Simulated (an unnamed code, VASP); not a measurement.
# Mg2BiCl: VASP beside the unnamed code

One calculation is typed for both programs; each brings its own data sets and cutoff. How far apart do they land? The cell is invented: As first built, before any earlier steps moved the atoms (in the runner's words): it takes the Mg2NCl structure with some of its atoms replaced by other elements, volume scaled by an estimate. It may not be a known or stable phase. The cell is taken from a series of VASP runs on this material, whose earlier steps may have relaxed, scaled or displaced it; both programs get it as it stands.

Main program and level: unnamed code; plane waves, with VASP 6.6.1 beside it; single point at revPBE with D4, band structure at revPBE with D4 and electric field gradients at revPBE with D4.

### Step 1. The starting structure

Symmetry: Cm, No. 8, monoclinic system. The conventional cell has a = 7.730 Å, b = 4.573 Å, c = 7.286 Å, α = 90.00°, β = 105.81°, γ = 90.00°. Bi has 6 Mg at 2.88 to 2.93 Å nearest. Nearest to Cl lie 2 Mg at 2.38 to 2.39 Å. Nearest to Mg lie 1 Cl at 2.38 Å. Nearest to Mg lie 1 Cl at 2.39 Å. As first built, before any earlier steps moved the atoms (in the runner's words): sites of the Mg2NCl structure (space group 166) filled with other elements, volume scaled by an estimate. Farther neighbours and most contacts between anions are not listed.

Coordinates:

```cif
data_structure
_symmetry_space_group_name_H-M 'Cm'
_symmetry_Int_Tables_number 8
_cell_length_a 7.7301
_cell_length_b 4.5726
_cell_length_c 7.2863
_cell_angle_alpha 90.000
_cell_angle_beta 105.812
_cell_angle_gamma 90.000
_cell_volume 247.80
loop_
_atom_site_label
_atom_site_type_symbol
_atom_site_symmetry_multiplicity
_atom_site_Wyckoff_symbol
_atom_site_fract_x
_atom_site_fract_y
_atom_site_fract_z
_atom_site_occupancy
Bi1 Bi 2 a 0.51967 0.00000 0.49757 1
Cl1 Cl 2 a 0.92285 0.00000 0.00790 1
Mg1 Mg 2 a 0.90656 0.00000 0.67749 1
Mg2 Mg 2 a 0.13983 0.00000 0.31290 1
```

### Step 2. The unnamed code: single point, revPBE with D4

The unnamed code runs on its default PAW (the set named soft_2) files.

With cell and atoms fixed, the geometry can't cause a difference; cores, projectors, grids and the points listed under the comparison can.

Input file input.yaml:

```yaml
crystal:
  lattice:
    - [3.86503085, -2.28629036, 0.0]
    - [3.86503085, 2.28629036, 0.0]
    - [-1.98541629, 0.0, 7.01056852]
  atoms:
    - { symbol: Bi, position: [0.519673049, 0.519673049, 0.497570889] }
    - { symbol: Cl, position: [0.922848068, 0.922848068, 0.007898237] }
    - { symbol: Mg, position: [0.906557603, 0.906557603, 0.677492998] }
    - { symbol: Mg, position: [0.139832916, 0.139832916, 0.312895876] }
hamiltonian:
  xc: revpbe
  pseudopotentials: { kind: paw }
  dispersion: d4
kpoints:
  mp_grid: { grid: [6, 6, 3] }
scf:
  occupations: { method: gaussian, width: 0.05 }
  n_extra_bands: 5
output:
  forces: true
  stress: true
  eigenvalues: true
```

Command:

```bash
$ dft run input.yaml --threads 2 --pin off --max-ram 4608MiB --backend cpu --events-out ev --progress --plain --runs-dir out
```

Numbers of over 12 decimals in the logs are rounded to 6 here.

Output:

```text
scf.n_extra_bands = 5 over 21 filled bands (N_el = 42.0): the run solves 26 bands
Engine: dft, aarch64-unknown-linux-gnu
Pseudopotentials: kind: paw
Pseudopotential: Bi, paw, valence charge 15, recommended cutoff 420 eV (normal), Bi.paw
Pseudopotential: Cl, paw, valence charge 7, recommended cutoff 420 eV (normal), Cl.paw
Pseudopotential: Mg, paw, valence charge 10, recommended cutoff 420 eV (normal), Mg.paw
Functional definition: revPBE
  parameter kappa = 1.245
  parameter beta = 0.066725
  exchange = pbe_x(kappa = kappa, mu = beta*pi^2/3)
  correlation = pbe_c(beta = beta)
Crystal: 4 atoms, lattice volume = 123.899 Å³
Basis set: ecut = 420 eV, 2419 PW (Γ), exchange–correlation on 64×64×100 points (8 copies of the dense FFT grid, shifted against one another)
Bands: 26, of which v1, the nominal top of the filled ones, is band 21 counted from 1 (20 counted from 0)
Symmetry: 2 space group operations
Space group: Cm (ITA 8), of the structure as read, at distance tolerance 5.0e-5 Å
k-points: 34 of 108 (time reversal used)
Non-local potential: Bi, projectors of the file, l = 0: 2, l = 1: 2, l = 2: 2, l = 3: 2
Non-local potential: Cl, projectors of the file, l = 0: 2, l = 1: 2, l = 2: 2
Non-local potential: Mg, projectors of the file, l = 0: 3, l = 1: 2, l = 2: 1
PAW form: soft (Blöchl's): semilocal exchange-correlation on the pseudo side does not see the compensation charge
PAW frozen core: Bi, regenerated for the run's functional, and the local potential with it (the file was generated under x = pbe(κ = 0.804, μ = 0.219515), c = pbe(β = 0.066725))
PAW frozen core: Cl, regenerated for the run's functional, and the local potential with it (the file was generated under x = pbe(κ = 0.804, μ = 0.219515), c = pbe(β = 0.066725))
PAW frozen core: Mg, regenerated for the run's functional, and the local potential with it (the file was generated under x = pbe(κ = 0.804, μ = 0.219515), c = pbe(β = 0.066725))
PAW one-centre angular grid: Bi, 590 points (default); XC on 64 Gauss nodes
PAW one-centre angular grid: Cl, 110 points (default); XC on 64 Gauss nodes
PAW one-centre angular grid: Mg, 110 points (default); XC on 64 Gauss nodes
Initial density: superposition of atomic densities (neutral atoms: chi_scale 0, normalization atom), corrected by the library's trained network
Initial wavefunctions: pseudopotential atomic-orbital guess
Functional: x = revpbe(κ = 1.245, μ = 0.219515), c = pbe(β = 0.066725)
SCF iter   1: F=—  HF=-17345.718781 eV  |F-HF|=—  |Δ(HF+E_count)|=         —  Δρ=2.50e-3  dr2=1.09e-2  ethr=1.77e-3  ⟨swp⟩=7.2  Hψ=4391  notcnv=0
preconditioner: auto → Resta (q_TF=auto, 2.278 Å⁻¹)  ε∞=3.4  [insulator: Δε(μ)=0.818 eV  Ē_g=8.005 eV  σ=0.050 eV  W_gap=1.00  n_scr=28 (ndim 8)  ℏωp=12.5 eV  f_vac=0.144  D(μ)=0.00/eV (n_scr^D=0)  ε∞_Penn≈3.4]
SCF iter   2: F=—  HF=-17345.717470 eV  |F-HF|=—  |Δ(HF+E_count)|=   1.31e-3  Δρ=1.30e-3  dr2=4.37e-3  ethr=2.60e-5  ⟨swp⟩=2.2  Hψ=1733  notcnv=0  defer=2
SCF iter   3: F=—  HF=-17345.717630 eV  |F-HF|=—  |Δ(HF+E_count)|=   1.60e-4  Δρ=4.03e-4  dr2=4.81e-4  ethr=1.04e-5  ⟨swp⟩=2.0  Hψ=1120  notcnv=0  defer=2
SCF iter   4: F=—  HF=-17345.717692 eV  |F-HF|=—  |Δ(HF+E_count)|=   6.16e-5  Δρ=1.01e-4  dr2=2.60e-5  ethr=1.15e-6  ⟨swp⟩=2.9  Hψ=1480  notcnv=0  defer=2
SCF iter   5: F=—  HF=-17345.717712 eV  |F-HF|=—  |Δ(HF+E_count)|=   2.04e-5  Δρ=3.46e-5  dr2=3.03e-6  ethr=6.19e-8  ⟨swp⟩=2.0  Hψ=1122  notcnv=0  defer=2
SCF iter   6: F=—  HF=-17345.717717 eV  |F-HF|=—  |Δ(HF+E_count)|=   5.09e-6  Δρ=1.20e-5  dr2=3.90e-7  ethr=7.22e-9  ⟨swp⟩=2.1  Hψ=1501  notcnv=0  defer=3
SCF iter   7: F=-17345.717718 eV  HF=-17345.717718 eV  |F-HF|=2.81e-8  |Δ(HF+E_count)|=   6.35e-7  Δρ=3.22e-6  dr2=1.72e-8  ethr=2.38e-10  ⟨swp⟩=10.5  Hψ=4428  notcnv=0
SCF 1 converged in 7 iterations: F = -17345.717718 eV  dr2 = 1.72e-8
  greatest PAW one-centre occupation: 1.000 electrons in one spin orbital (limit 2), on the Mg atom at site 2 (counted from 0), in its partial waves of l = 0
SCF converged after 7 iterations
Free energy (F): -17345.717718 eV
Harris-Foulkes:  -17345.717718 eV  (|F-HF|=2.81e-8)
Internal energy: -17345.717718 eV  (E = F + TS)
E sigma→0 (E₀):  -17345.717718 eV
Fermi energy:    5.441126 eV
--- Per-component energies (eV) ---
  E_band       = -924.554736
  E_kinetic    = 617.142563
  E_local      = -6047.157084  (includes V_loc(G=0)·N_el)
  E_nonlocal   = 775.858723
  E_hartree    = 2204.458034
  E_xc         = -316.148240
  E_vxc        = -340.214018  (∫ρ·V_xc dr)
  E_paw        = -11925.973741  (= ΣΔE_a)
  E_vpaw       = -339.098961  (= ΣTr[D̂ρ^β])
  E_aug_tail   = -0.000346  (compensation charges beyond the density's cutoff)
  E_ewald      = -2652.608040
  E_disp       = -1.262765  (pairwise vdW)
  E_core_change = -0.026822  (= ΣΔE_core)
  E_smearing   = -0.000000  (= −TS)
  E_closure    = -0.000000  (closes the sum)
  Σ components = -17345.717718   (vs F -17345.717718, Δ=0.00e0)
--- Forces (eV/Å), atoms counted from 1 ---
  atom   1  Bi     0.00325803    -0.00000000     0.00092089
  atom   2  Cl    -0.00687826    -0.00000000     0.00160238
  atom   3  Mg     0.00003290     0.00000000    -0.00379914
  atom   4  Mg     0.00361957    -0.00000000     0.00121712
  max |Σ_I F_I| component: 5.88e-5 eV/Å
--- Stress (GPa, compression-positive) ---
        0.268444       0.000000      -0.039922
        0.000000       0.092992      -0.000000
       -0.039922      -0.000000       0.233878
  P = ⅓ Tr σ = 0.1984 GPa (1.984 kbar)
--- Band table (eV; the first three rows and the last of 34) ---
  k-point 0: bands = [... 17 lower, 1.3898, 3.2938, 4.8846, 5.0346, 5.8372, 7.6955, 8.7719, 9.0199, ... 1 higher]
  k-point 1: bands = [... 17 lower, 1.3924, 2.5784, 4.8642, 5.0428, 6.3816, 8.3112, 8.8641, 8.9845, ... 1 higher]
  k-point 2: bands = [... 17 lower, 1.2928, 3.1380, 3.3764, 4.6365, 6.9179, 7.9639, 9.0204, 9.5891, ... 1 higher]
  k-point 33: bands = [... 17 lower, 1.0827, 1.2351, 3.6605, 3.8993, 6.2898, 7.0731, 9.6314, 9.8453, ... 1 higher]
```

Elapsed: 9.7 s, on 2 threads of Arm Neoverse N1, shared host; peak memory 0.37 GiB; 19 s of CPU time.

Reading the cycles: dr2 is the Hartree energy of the density residual (eV), the measure of convergence; HF is the Harris–Foulkes estimate of the energy, which meets the free energy F at convergence.

The run ends at a pressure of 0.20 GPa, with forces up to 0.0071 eV/Å.

### Step 3. VASP: single point, revPBE with D4

The same cell, functional, mesh and smearing now go to VASP, with its own data sets and cutoff.

Lines of VASP's logs that name or quote its potential files are left out.

Input file INCAR:

```
SYSTEM = Mg2BiCl
PREC = Accurate
ENCUT = 400
EDIFF = 1E-06
NELM = 100
ISMEAR = 0
SIGMA = 0.05
LREAL = .FALSE.
ALGO = Normal
GGA = RE
IVDW = 13
NBANDS = 19
LORBIT = 11
LWAVE = .FALSE.
LCHARG = .TRUE.
ISIF = 2
LELF = .TRUE.
LVHAR = .TRUE.
```

Input file POSCAR:

```
Mg2BiCl
1.0
    3.8650308500     -2.2862903600      0.0000000000
    3.8650308500      2.2862903600      0.0000000000
   -1.9854162900      0.0000000000      7.0105685200
Bi Cl Mg
1 1 2
Direct
    0.5196730490      0.5196730490      0.4975708890
    0.9228480680      0.9228480680      0.0078982370
    0.9065576030      0.9065576030      0.6774929980
    0.1398329160      0.1398329160      0.3128958760
```

Input file KPOINTS:

```
Automatic mesh
0
Gamma
6 6 3
0 0 0
```

Potentials, in the order of the species: Bi_d, Cl and Mg (PBE family, release 64).

Command:

```bash
$ mpirun -np 2 vasp_std
```

Output:

```text
[banner, memory and clock lines left out]
running    2 mpi-ranks, on    1 nodes
 distrk:  each k-point on    2 cores,    1 groups
 distr:  one band on    1 cores,    2 groups

 POSCAR found type information on POSCAR BiClMg
 POSCAR found :  3 types and       4 ions
|                                                                             |
|               ----> ADVICE to this user running VASP <----                  |
|                                                                             |
|     You enforced a specific xc type in the INCAR file but a different       |
|     [... a line on the potential file left out ...]
|     I HOPE YOU KNOW WHAT YOU ARE DOING!                                     |
|                                                                             |

 LDA part: xc-table for (Slater+PW92), standard interpolation
|                                                                             |
|           W    W    AA    RRRRR   N    N  II  N    N   GGGG   !!!           |
|           W    W   A  A   R    R  NN   N  II  NN   N  G    G  !!!           |
|           W    W  A    A  R    R  N N  N  II  N N  N  G       !!!           |
|           W WW W  AAAAAA  RRRRR   N  N N  II  N  N N  G  GGG   !            |
|           WW  WW  A    A  R   R   N   NN  II  N   NN  G    G                |
|           W    W  A    A  R    R  N    N  II  N    N   GGGG   !!!           |
|                                                                             |
|     The number of bands has been changed from the values supplied in        |
|     The orbitals not found in the WAVECAR file will be initialized with     |
|     random numbers, which is usually adequate. For correlated               |
|     calculations, however, you should redo the groundstate calculation.     |
|     I found NBANDS = 19. Now, NBANDS = 20.                                  |
|                                                                             |

 POSCAR, INCAR and KPOINTS ok, starting setup
 FFT: planning ... GRIDC
 FFT: planning ... GRID_SOFT
 FFT: planning ... GRID
 WAVECAR not read
 entering main loop
       N       E                     dE             d eps       ncg     rms          rms(c)
DAV:   1     0.176183940914E+03    0.17618E+03   -0.10251E+04  1360   0.946E+02
DAV:   2     0.494314369593E+01   -0.17124E+03   -0.16608E+03  1540   0.257E+02
DAV:   3    -0.109176474920E+02   -0.15861E+02   -0.15794E+02  1620   0.920E+01
DAV:   4    -0.113575279900E+02   -0.43988E+00   -0.43965E+00  1840   0.186E+01
DAV:   5    -0.113682398028E+02   -0.10712E-01   -0.10711E-01  1916   0.222E+00    0.395E+00
DAV:   6    -0.108970924542E+02    0.47115E+00   -0.74189E-01  1572   0.350E+00    0.268E+00
DAV:   7    -0.108221185921E+02    0.74974E-01   -0.32566E-01  1644   0.258E+00    0.128E+00
DAV:   8    -0.108310233920E+02   -0.89048E-02   -0.34092E-02  1816   0.170E+00    0.206E-01
DAV:   9    -0.108333074195E+02   -0.22840E-02   -0.56556E-03  1588   0.501E-01    0.750E-02
DAV:  10    -0.108336553299E+02   -0.34791E-03   -0.43206E-04  1852   0.124E-01    0.343E-02
DAV:  11    -0.108338037773E+02   -0.14845E-03   -0.24590E-04  1528   0.119E-01    0.184E-02
DAV:  12    -0.108338437055E+02   -0.39928E-04   -0.11812E-04  1516   0.508E-02    0.736E-03
DAV:  13    -0.108338460314E+02   -0.23259E-05   -0.85785E-06  1744   0.204E-02    0.212E-03
DAV:  14    -0.108338461980E+02   -0.16670E-06   -0.14095E-06  1276   0.804E-03
   1 F= -.12096099E+02 E0= -.12096099E+02  d E =-.654242E-14
```

OUTCAR, selected parts (step 3):

```text
ion  position               nearest neighbor table
   1  0.520  0.520  0.498-   4 2.88   3 2.89   3 2.89   3 2.92   4 2.93   4 2.93
   2  0.923  0.923  0.008-   3 2.38   4 2.39
   3  0.907  0.907  0.677-   2 2.38   1 2.89   1 2.89   1 2.92   4 3.59
   4  0.140  0.140  0.313-   2 2.39   1 2.88   1 2.93   1 2.93   3 3.59

  LATTYP: Found a base centered monoclinic cell.
 ALAT       =     7.7300617000
 B/A-ratio  =     0.5915322409
 C/A-ratio  =     0.9425907921
 COS(beta)  =    -0.2724867742

 Subroutine GETGRP returns: Found  2 space group operations
 (whereof  2 operations were pure point group operations)

The static configuration has the point symmetry C_1h.

 Found     34 irreducible k-points:

   k-points           NKPTS =     34   k-points in BZ     NKDIM =     34   number of bands    NBANDS=     20

   dimension x,y,z NGX =    30 NGY =   30 NGZ =   48
   dimension x,y,z NGXF=    60 NGYF=   60 NGZF=   96

   ENCUT  =  400.0 eV  29.40 Ry    5.42 a.u.   7.32  7.32 11.88*2*pi/ulx,y,z

   NELECT =      26.0000    total number of electrons

 k-points in reciprocal lattice and weights: Automatic mesh
   0.00000000  0.00000000  0.00000000       0.009
   0.16666667 -0.00000000  0.00000000       0.037
   0.33333333  0.00000000  0.00000000       0.037
   0.50000000  0.00000000  0.00000000       0.019
   0.16666667  0.16666667  0.00000000       0.019
   0.33333333  0.16666667  0.00000000       0.037
   0.50000000  0.16666667  0.00000000       0.037
  -0.33333333  0.16666667  0.00000000       0.037
  -0.16666667  0.16666667  0.00000000       0.019
[...]
-0.16666667 -0.33333333  0.33333333       0.037
  -0.16666667 -0.16666667  0.33333333       0.019

 average (electrostatic) potential at core
       1-107.2444       2 -93.6967       3 -39.9037       4 -40.0087

 E-fermi :   2.9768

 k-point     1 :       0.0000    0.0000    0.0000
  band No.  band energies     occupation
    ...
      9      -1.1331      2.00000
     10      -0.9323      2.00000
     11       0.9729      2.00000
     12       2.5685      2.00000
     13       2.7177      2.00000
     14       3.4999      0.00000
     15       5.3754      0.00000
     16       6.4489      0.00000
     17       6.6959      0.00000
     18       8.1494      0.00000
    ...

 k-point     2 :       0.1667   -0.0000    0.0000
  band No.  band energies     occupation
    ...
      9      -1.2297      2.00000
     10      -1.0294      2.00000
     11       0.8161      2.00000
     12       1.0552      2.00000
     13       2.3189      2.00000
     14       4.5864      0.00000
     15       5.6419      0.00000
     16       6.6966      0.00000
     17       7.2659      0.00000
     18       7.5892      0.00000
    ...

 k-point     3 :       0.3333    0.0000    0.0000
  band No.  band energies     occupation
    ...
      9      -1.4996      2.00000
     10      -1.1322      2.00000
     11      -0.8218      2.00000
     12       1.2096      2.00000
     13       1.7836      2.00000
     14       4.4565      0.00000
     15       5.8394      0.00000
     16       6.1380      0.00000
     17       7.5404      0.00000
     18       8.3252      0.00000
    ...

  DFT-D4 for vdW energy calculation

  Edisp (eV):   -1.26225

  Total       0.08766    -0.03527     0.01111     0.00000     0.00000    -0.04311
  in kB       1.13350    -0.45611     0.14366     0.00000     0.00000    -0.55748
  external pressure =        0.27 kB  Pullay stress =        0.00 kB

  energy-cutoff  :      400.00
  volume of cell :      123.90
      direct lattice vectors                 reciprocal lattice vectors
     3.865030850 -2.286290360  0.000000000     0.129365074 -0.218694882  0.036636618
     3.865030850  2.286290360  0.000000000     0.129365074  0.218694882  0.036636618
    -1.985416290  0.000000000  7.010568520     0.000000000  0.000000000  0.142641784

 POSITION                                       TOTAL-FORCE (eV/Angst)
 -----------------------------------------------------------------------------------
      3.02922      0.00000      3.48825         0.000168      0.000000     -0.000365
      7.11799      0.00000      0.05537         0.005534      0.000000      0.000112
      5.66264      0.00000      4.74961        -0.002087      0.000000     -0.003818
      0.45969      0.00000      2.19358        -0.003614      0.000000      0.004071
 -----------------------------------------------------------------------------------
    total drift:                                0.000229      0.000000     -0.000808

  FREE ENERGIE OF THE ION-ELECTRON SYSTEM (eV)
  ---------------------------------------------------
  free  energy   TOTEN  =       -12.0960993773 eV

  energy  without entropy=      -12.0960993773  energy(sigma->0) =      -12.09609938

 total charge
# of ion       s       p       d       tot
------------------------------------------
    1        1.421   1.803   9.868  13.091
    2        1.597   3.591   0.000   5.188
    3        0.170   0.119   0.025   0.314
    4        0.168   0.114   0.024   0.307
--------------------------------------------------
tot          3.355   5.627   9.918  18.900

[... 3 further parts left out ...]
```

The run ends at a pressure of 0.03 GPa, with forces up to 0.0055 eV/Å.

### Step 4. Differences

Known differences besides the potentials themselves: the data sets hold 42 valence electrons in the unnamed code (default PAW (the set named soft_2) files) and 26 in VASP; the cutoff is 420 eV in the unnamed code and 400 eV in VASP; the unnamed code makes its cores anew for this functional, VASP keeps those of its PBE data sets; VASP leaves aspherical gradient terms in its spheres out (LASPH is not set), the unnamed code keeps them. Total energies have different zeros and are not compared.

Compared:

```csv
quantity,unnamed code,VASP,difference
pressure (GPa),0.20,0.03,+0.17
gap on the k mesh (eV),0.794,0.774,+0.020
```

At this near-relaxed geometry the largest component of a force difference is 12 meV/Å. A gap on the mesh is an upper bound, since the band edges may lie between its points; neither run holds spin-orbit coupling, which can move the band edges of a compound of Bi.

[end of part 1 of 2]

[Lines on the potential files, build, host, timing and source positions are cut from VASP's logs without a mark.]

[Logs are printed without paths, hosts, clocks, repeated set-up lines and the standing remarks that a program may print on its own settings, such as how far it seeks lower states.]

[Hosts, paths, dates, database ids (printed as entryN), source tags and the programs' standing remarks are cut or masked in the printed files.]
